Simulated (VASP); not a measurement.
# Na3BrO (Pm-3m) in VASP: single point with PBEsol

Aim: the single point of Na3BrO with PBEsol.

Everything below comes from runs of VASP 6.6.1. Logs are shortened: lines on timing, memory, paths and dates and some standing lists are left out, and cuts for length are marked.

### 1 The cell of the first run

It takes space group Pm-3m (No. 221, cubic). The conventional cell has a = 4.533 Å, b = 4.533 Å, c = 4.533 Å, α = 90.00°, β = 90.00°, γ = 90.00°. Within 3.0 Å of Na (site symmetry 4/mmm) lie 2 O at 2.27 Å. Br (site symmetry m-3m) has 12 Na at 3.21 Å and 8 O at 3.93 Å within 4.2 Å. O (site symmetry m-3m) has 6 Na at 2.27 Å within 3.0 Å.

### 2 Single point, PBEsol

Input file INCAR:

```
PREC = Accurate
ENCUT = 600
EDIFF = 1E-6
ISMEAR = 0
SIGMA = 0.1
LREAL = False
LASPH = True
NELM = 120
ALGO = Normal
ISIF = 2
LWAVE = False
LCHARG = True
GGA = PS
LELF = True
LVHAR = True
NBANDS = 25
GGA_COMPAT = False
```

Input file KPOINTS:

```
Automatic mesh
0
Gamma
  4 4 4
```

Input file POSCAR:

```
Na3BrO
1.0
    4.5331300000      0.0000000000      0.0000000000
    0.0000000000      4.5331300000      0.0000000000
    0.0000000000      0.0000000000      4.5331300000
Na Br O
3 1 1
Direct
    0.0000000000      0.5000000000      0.5000000000
    0.5000000000      0.0000000000      0.5000000000
    0.5000000000      0.5000000000      0.0000000000
    0.0000000000      0.0000000000      0.0000000000
    0.5000000000      0.5000000000      0.5000000000
```

Potentials or basis: VASP PAW PBE potentials, release 64 (Na_pv, Br, O).

On the command line:

```console
$ cat potpaw_PBE.64/Na_pv/POTCAR potpaw_PBE.64/Br/POTCAR potpaw_PBE.64/O/POTCAR > POTCAR
$ mpirun -np 1 vasp_std > vasp.out
```

OUTCAR:

```text
PREC = Accurate
   ENCUT = 600
   EDIFF = 1E-6
   ISMEAR = 0
   LREAL = False
   LASPH = True
   NELM = 120
   ISIF = 2
   GGA = PS

 ion  position               nearest neighbor table
   1  0.000  0.500  0.500-   5 2.27   5 2.27
   2  0.500  0.000  0.500-   5 2.27   5 2.27
   3  0.500  0.500  0.000-   5 2.27   5 2.27
   4  0.000  0.000  0.000-
   5  0.500  0.500  0.500-   1 2.27   2 2.27   3 2.27   3 2.27   2 2.27   1 2.27

  LATTYP: Found a simple cubic cell.
 ALAT       =     4.5331300000

  Lattice vectors:

 A1 = (   4.5331300000,   0.0000000000,   0.0000000000)
 A2 = (   0.0000000000,   4.5331300000,   0.0000000000)
 A3 = (   0.0000000000,   0.0000000000,   4.5331300000)

Analysis of symmetry for initial positions (statically):
=====================================================================
 Subroutine PRICEL returns:
 Original cell was already a primitive cell.

 Routine SETGRP: Setting up the symmetry group for a
 simple cubic supercell.

 Subroutine GETGRP returns: Found 48 space group operations
 (whereof 48 operations were pure point group operations)
 out of a pool of 48 trial point group operations.

The static configuration has the point symmetry O_h .

Analysis of symmetry for dynamics (positions and initial velocities):
=====================================================================
 Subroutine PRICEL returns:
 Original cell was already a primitive cell.

 Routine SETGRP: Setting up the symmetry group for a
 simple cubic supercell.

 Subroutine GETGRP returns: Found 48 space group operations
 (whereof 48 operations were pure point group operations)
 out of a pool of 48 trial point group operations.

The dynamic configuration has the point symmetry O_h .

 Subroutine INISYM returns: Found 48 space group operations
 (whereof 48 operations are pure point group operations),
 and found     1 'primitive' translations

----------------------------------------------------------------------------------------

                                     Primitive cell

  volume of cell :      93.1525

  direct lattice vectors                    reciprocal lattice vectors
     4.533130000  0.000000000  0.000000000     0.220598130  0.000000000  0.000000000
     0.000000000  4.533130000  0.000000000     0.000000000  0.220598130  0.000000000
     0.000000000  0.000000000  4.533130000     0.000000000  0.000000000  0.220598130

  length of vectors
     4.533130000  4.533130000  4.533130000     0.220598130  0.220598130  0.220598130

  position of ions in fractional coordinates (direct lattice)
     0.000000000  0.500000000  0.500000000
     0.500000000  0.000000000  0.500000000
     0.500000000  0.500000000  0.000000000
     0.000000000  0.000000000  0.000000000
     0.500000000  0.500000000  0.500000000

  ion indices of the primitive-cell ions
   primitive index   ion index
                 1           1
                 2           2
                 3           3
                 4           4
                 5           5

----------------------------------------------------------------------------------------

 KPOINTS: Automatic mesh

Automatic generation of k-mesh.
 Grid dimensions read from file:
 generate k-points for:    4    4    4

 Generating k-lattice:

  Cartesian coordinates                     Fractional coordinates (reciprocal lattice)
     0.055149532  0.000000000  0.000000000     0.250000000  0.000000000  0.000000000
     0.000000000  0.055149532  0.000000000     0.000000000  0.250000000  0.000000000
     0.000000000  0.000000000  0.055149532     0.000000000  0.000000000  0.250000000

  Length of vectors
     0.055149532  0.055149532  0.055149532

  Shift w.r.t. Gamma in fractional coordinates (k-lattice)
     0.000000000  0.000000000  0.000000000

 Subroutine IBZKPT returns following result:
 ===========================================

 Found     10 irreducible k-points:

 Following reciprocal coordinates:
            Coordinates               Weight
  0.000000  0.000000  0.000000      1.000000
  0.250000  0.000000  0.000000      6.000000
  0.500000  0.000000  0.000000      3.000000
  0.250000  0.250000  0.000000     12.000000
  0.500000  0.250000  0.000000     12.000000
  0.500000  0.500000  0.000000      3.000000
  0.250000  0.250000  0.250000      8.000000
  0.500000  0.250000  0.250000     12.000000
  0.500000  0.500000  0.250000      6.000000
  0.500000  0.500000  0.500000      1.000000
   k-points           NKPTS =     10   k-points in BZ     NKDIM =     10   number of bands    NBANDS=     25
   number of dos      NEDOS =    301   number of ions     NIONS =      5
   total plane-waves  NPLWV =  46656
   dimension x,y,z NGX =    36 NGY =   36 NGZ =   36
   dimension x,y,z NGXF=    72 NGYF=   72 NGZF=   72
   ions per type =               3   1   1
   NGX,Y,Z   is equivalent  to a cutoff of  13.20, 13.20, 13.20 a.u.
   NGXF,Y,Z  is equivalent  to a cutoff of  26.40, 26.40, 26.40 a.u.
 SYSTEM =  unknown system
   PREC   = accura    normal or accurate (medium, high low for compatibility)
   ISTART =      0    job   : 0-new  1-cont  2-samecut
   ICHARG =      2    charge: 1-file 2-atom 10-const
   ISPIN  =      1    spin polarized calculation?
   LNONCOLLINEAR =      F non collinear calculations
   LSORBIT =      F    spin-orbit coupling
   LASPH  =      T    aspherical Exc in radial PAW
   ENCUT  =  600.0 eV  44.10 Ry    6.64 a.u.   9.05  9.05  9.05*2*pi/ulx,y,z
   NELM   =    120;   NELMIN=  2; NELMDL= -5     # of ELM steps
   EDIFF  = 0.1E-05   stopping-criterion for ELM
   LREAL  =      F    real-space projection
   EDIFFG = 0.1E-04   stopping-criterion for IOM
   NSW    =      0    number of steps for IOM
   IBRION =     -1    ionic relax: 0-MD 1-quasi-New 2-CG
   NFREE  =      0    steps in history (QN), initial steepest desc. (CG)
   ISIF   =      2    stress and relaxation
   ISYM   =      2    0-nonsym 1-usesym 2-fastsym
   POTIM  = 0.5000    time-step for ionic-motion
   TEBEG  =    0.0;   TEEND  =   0.0 temperature during run
   PSTRESS=    0.0 pullay stress
   NELECT =      34.0000    total number of electrons
   NUPDOWN=      -1.0000    fix difference up-down
   EMIN   =  10.00;   EMAX   =-10.00  energy-range for DOS
   EFERMI =   0.00;   METHOD = LEGACY
   ISMEAR =     0;   SIGMA  =   0.10  broadening in eV -4-tet -1-fermi 0-gaus
   EFERMI_NEDOS =   21; number of points for ismear=-14 and -15
   IALGO  =     38    algorithm
   IMIX   =      4    mixing-type and parameters
     AMIX     =   0.40;   BMIX     =  1.00
     AMIX_MAG =   1.60;   BMIX_MAG =  1.00
  volume/ion in A,a.u.               =      18.63       125.72
  Fermi-wavevector in a.u.,A,eV,Ry     =   1.169956  2.210897 18.623623  1.368798
  Thomas-Fermi vector in A             =   2.306422
   LORBIT       =      0    0 simple, 1 ext, 2 COOP (PROOUT), +10 PAW based schemes
   GGA     = PS    functional components
   LHFCALC =     F    Hartree Fock is set to
   AEXX    =    0.0000 exact exchange contribution
   IVDW    =     0    specifies the selected vdW correction
   LEPSILON=     F    determine dielectric tensor
   LRPA    =     F    only Hartree local field effects (RPA)
 non-spin polarized calculation
 Gauss-broadening in eV      SIGMA  =   0.10
  energy-cutoff  :      600.00
  volume of cell :       93.15
 maximum number of plane-waves:      3136
   NGX = 19   NGY = 19   NGZ = 19

 number of electron      33.9999941 magnetization

 Free energy of the ion-electron system (eV)
  ---------------------------------------------------
  ext. energy  EPLUGINS =         0.00000000
  ---------------------------------------------------
  free energy    TOTEN  =       -18.17997687 eV

  energy without entropy =      -18.17997687  energy(sigma->0) =      -18.17997687

 E-fermi :   1.4094     XC(G=0):  -8.6741

 val. band max:        0.9661677625   @ k =   0.0000   0.0000   0.0000
 cond. band min:       2.9017355067   @ k =   0.0000   0.0000   0.0000
 fundamental gap:      1.9355677442
 Fermi energy:         1.4093563703

 k-point     1 :       0.0000    0.0000    0.0000
  band No.  band energies     occupation
      1     -21.1292      2.00000
      2     -21.1292      2.00000
      3     -21.1292      2.00000
      4     -21.0932      2.00000
      5     -21.0932      2.00000
      6     -21.0932      2.00000
[... 17 lines left out ...]
     24      11.0481      0.00000
     25      11.0481      0.00000

 k-point     2 :       0.2500    0.0000    0.0000
  band No.  band energies     occupation
      1     -21.1260      2.00000
      2     -21.1223      2.00000
      3     -21.1223      2.00000
      4     -21.0964      2.00000
      5     -21.0964      2.00000
      6     -21.0944      2.00000
[... 17 lines left out ...]
     24      10.3569      0.00000
     25      11.0182      0.00000

 k-point     3 :       0.5000    0.0000    0.0000
  band No.  band energies     occupation
      1     -21.1219      2.00000
      2     -21.1112      2.00000
      3     -21.1112      2.00000
      4     -21.1039      2.00000
      5     -21.1039      2.00000
      6     -21.0957      2.00000
[... 17 lines left out ...]
     24      10.8111      0.00000
     25      10.8111      0.00000

 k-point     4 :       0.2500    0.2500    0.0000
  band No.  band energies     occupation
      1     -21.1389      2.00000
      2     -21.1166      2.00000
      3     -21.1126      2.00000
      4     -21.1057      2.00000
      5     -21.0983      2.00000
      6     -21.0789      2.00000
[... 17 lines left out ...]
     24      10.2301      0.00000
     25      11.2316      0.00000
[... 85 lines left out ...]
 k-point     8 :       0.5000    0.2500    0.2500
  band No.  band energies     occupation
      1     -21.1463      2.00000
      2     -21.1382      2.00000
      3     -21.1326      2.00000
      4     -21.0823      2.00000
      5     -21.0736      2.00000
      6     -21.0681      2.00000
[... 17 lines left out ...]
     24      11.9516      0.00000
     25      12.0348      0.00000

 k-point     9 :       0.5000    0.5000    0.2500
  band No.  band energies     occupation
      1     -21.1575      2.00000
      2     -21.1410      2.00000
      3     -21.1410      2.00000
      4     -21.0708      2.00000
      5     -21.0708      2.00000
      6     -21.0570      2.00000
[... 17 lines left out ...]
     24      11.2913      0.00000
     25      11.8706      0.00000

 k-point    10 :       0.5000    0.5000    0.5000
  band No.  band energies     occupation
      1     -21.1561      2.00000
      2     -21.1561      2.00000
      3     -21.1561      2.00000
      4     -21.0805      2.00000
      5     -21.0569      2.00000
      6     -21.0569      2.00000
[... 17 lines left out ...]
     24      10.0134      0.00000
     25      11.0942      0.00000

------------------------ aborting loop because EDIFF is reached ----------------------------------------

  FORCE on cell =-STRESS in cart. coord.  units (eV):
  Direction    XX          YY          ZZ          XY          YZ          ZX
  --------------------------------------------------------------------------------------
  -------------------------------------------------------------------------------------
  Total        0.1844790      0.1844790      0.1844790     -0.0000000     -0.0000000     -0.0000000
  in kB        3.1729482      3.1729482      3.1729482     -0.0000000     -0.0000000     -0.0000000
  external PRESSURE =       3.1729482 kB  Pullay stress =       0.0000000 kB

 VOLUME and BASIS-vectors are now :
 -----------------------------------------------------------------------------
  energy-cutoff  :      600.00
  volume of cell :       93.15
      direct lattice vectors                 reciprocal lattice vectors
     4.533130000  0.000000000  0.000000000     0.220598130  0.000000000  0.000000000
     0.000000000  4.533130000  0.000000000     0.000000000  0.220598130  0.000000000
     0.000000000  0.000000000  4.533130000     0.000000000  0.000000000  0.220598130

 POSITION                                       TOTAL-FORCE (eV/Angst)
 -----------------------------------------------------------------------------------
      0.00000      2.26656      2.26656         0.000000      0.000000      0.000000
      2.26656      0.00000      2.26656         0.000000      0.000000      0.000000
      2.26656      2.26656      0.00000         0.000000      0.000000      0.000000
      0.00000      0.00000      0.00000         0.000000      0.000000      0.000000
      2.26656      2.26656      2.26656         0.000000      0.000000      0.000000
 -----------------------------------------------------------------------------------
    total drift:                                0.000000      0.000000      0.000000

  FREE ENERGIE OF THE ION-ELECTRON SYSTEM (eV)
  ---------------------------------------------------
  free  energy   TOTEN  =       -18.1799768663 eV

  energy  without entropy=      -18.1799768662  energy(sigma->0) =      -18.17997687
```

It took 36 s on 1 thread of AMD EPYC 7R43 (Zen 3), shared host; peak memory 0.17 GiB.

What came out:

| Quantity | Value |
| --- | --- |
| Free energy | -18.1800 eV |
| Pressure | 0.3 GPa |
| Band gap on the k mesh | 1.94 eV, direct |

Levels at points of the mesh, in eV from the valence-band top:
| k point | band 15 | band 16 | band 17 | band 18 | band 19 | band 20 |
| --- | --- | --- | --- | --- | --- | --- |
| (0.00, 0.00, 0.00) | 0.00 | 0.00 | 0.00 | 1.94 | 4.86 | 4.86 |
| (0.50, 0.00, 0.00) | -0.80 | -0.17 | -0.17 | 4.21 | 5.49 | 5.86 |
| (0.50, 0.50, 0.00) | -0.28 | -0.28 | -0.13 | 4.48 | 4.58 | 7.26 |
| (0.50, 0.50, 0.50) | -0.71 | -0.71 | -0.71 | 6.00 | 6.00 | 6.00 |

Caveat: the PAW data sets were made with another functional, which shifts forces and pressure a little.
